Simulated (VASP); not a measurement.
# CaSe, energy along a vibration (SMASS = -2): which settings are enough?

CaSe, Fm-3m (no. 225), atoms displaced along the mode, 2 atoms in the cell. PBE, energy along a line of displacements; PAW potentials Se, Ca_sv (PBE set). VASP 6.6.1.

Wanted: harmonic frequency within 1 %.

Space group without the displacement: Fm-3m (no. 225); Mode: optical mode at Gamma along [111].

POSCAR of the starting run:
```
CaSe
1.0
    0.0000000000      2.9560000000      2.9560000000
    2.9560000000      0.0000000000      2.9560000000
    2.9560000000      2.9560000000      0.0000000000
Se Ca
1 1
Direct
    0.4973698821      0.4973698821      0.4973698821
    0.0051824703      0.0051824703      0.0051824703

    0.0038873143   0.0038873143   0.0038873143
   -0.0076596911  -0.0076596911  -0.0076596911
```

The series start from k mesh: 5 × 5 × 5; Cutoff (eV): 350; Step along the mode (Å): 0.02; Extrapolation between steps (IWAVPR): 11. Each series keeps the choices made before it, and each single choice may use up half of a tolerance.

## k mesh

| k mesh | Harmonic frequency (THz) | Time (s) |
|---|---|---|
| 2 × 2 × 2 | 1.674 | 30 |
| 3 × 3 × 3 | 4.932 | 33 |
| 4 × 4 × 4 | 5.277 | 68 |
| 5 × 5 × 5 | 5.355 | 72 |
| 6 × 6 × 6 | 5.378 | 186 |
| 7 × 7 × 7 (reference) | 5.385 | 200 |

## Cutoff (eV)

| Cutoff (eV) | Harmonic frequency (THz) | Time (s) |
|---|---|---|
| 190 | 5.77 | 66 |
| 230 | 5.366 | 73 |
| 270 | 5.376 | 72 |
| 310 | 5.374 | 62 |
| 350 | 5.378 | 186 |
| 400 (reference) | 5.376 | 118 |

## Extrapolation between steps (IWAVPR)

| Extrapolation between steps (IWAVPR) | Harmonic frequency (THz) | Time (s) |
|---|---|---|
| 11 | 5.373 | 68 |
| 12 | 5.373 | 57 |
| 0 | 5.373 | 69 |

## Question

The rows run from the loosest to the tightest (no order: extrapolation between steps). For each series: choose the loosest value from which every tighter one stays within half of the tolerance; where there is no order, keep the first row unless others stay within half of the tolerance and take at least 30 % less time, and then take the fastest.

## Answer

- k mesh: 6 × 6 × 6
- Cutoff (eV): 230
- Extrapolation between steps (IWAVPR): 11

Also changed on the way: Step along the mode (Å): 0.08.

## All choices together

| Input | Harmonic frequency (THz) | Time (s) |
|---|---|---|
| defaults on a coarse mesh (naive) | 4.922 | 4.7 |
| chosen settings | 5.373 | 68 |
| reference settings throughout | 5.384 | 154 |

The tolerance is met.

## The input

INCAR:
```
SYSTEM = CaSe
GGA = PE ; PREC = Accurate
ENCUT = 230 ; EDIFF = 1E-7
ALGO = Normal ; LREAL = .FALSE.
LASPH = .TRUE. ; ISMEAR = 0
SIGMA = 0.03 ; ISYM = 0
LWAVE = .FALSE. ; LCHARG = .FALSE.
IBRION = 0 ; SMASS = -2
POTIM = 1 ; NSW = 9
NELMIN = 4 ; IWAVPR = 11
KPAR = 2
```

KPOINTS:
```
Automatic mesh
0
Gamma
  6 6 6
  0 0 0
```

POSCAR:
```
CaSe
1.0
    0.0000000000      2.9560000000      2.9560000000
    2.9560000000      0.0000000000      2.9560000000
    2.9560000000      2.9560000000      0.0000000000
Se Ca
1 1
Direct
    0.4894795282      0.4894795282      0.4894795282
    0.0207298811      0.0207298811      0.0207298811

    0.0155492573   0.0155492573   0.0155492573
   -0.0306387643  -0.0306387643  -0.0306387643
```

Commands:
```
cat potpaw_PBE.64/Se/POTCAR potpaw_PBE.64/Ca_sv/POTCAR > POTCAR
mpirun -np 2 vasp_std > vasp.out
```

The chosen input took VASP 6.6.1 68 s on 2 cores (Intel Xeon Platinum 8259CL @ 2.50GHz (Skylake/Cascade Lake)), a shared host.

## An input that fails: electronic threshold far too loose

It runs to its end, but against the unchanged starting input it is off by 21 % in the harmonic frequency.

Changes against the starting input:
```
- EDIFF = 1e-07
- NELMIN = 4
+ EDIFF = 0.1
```
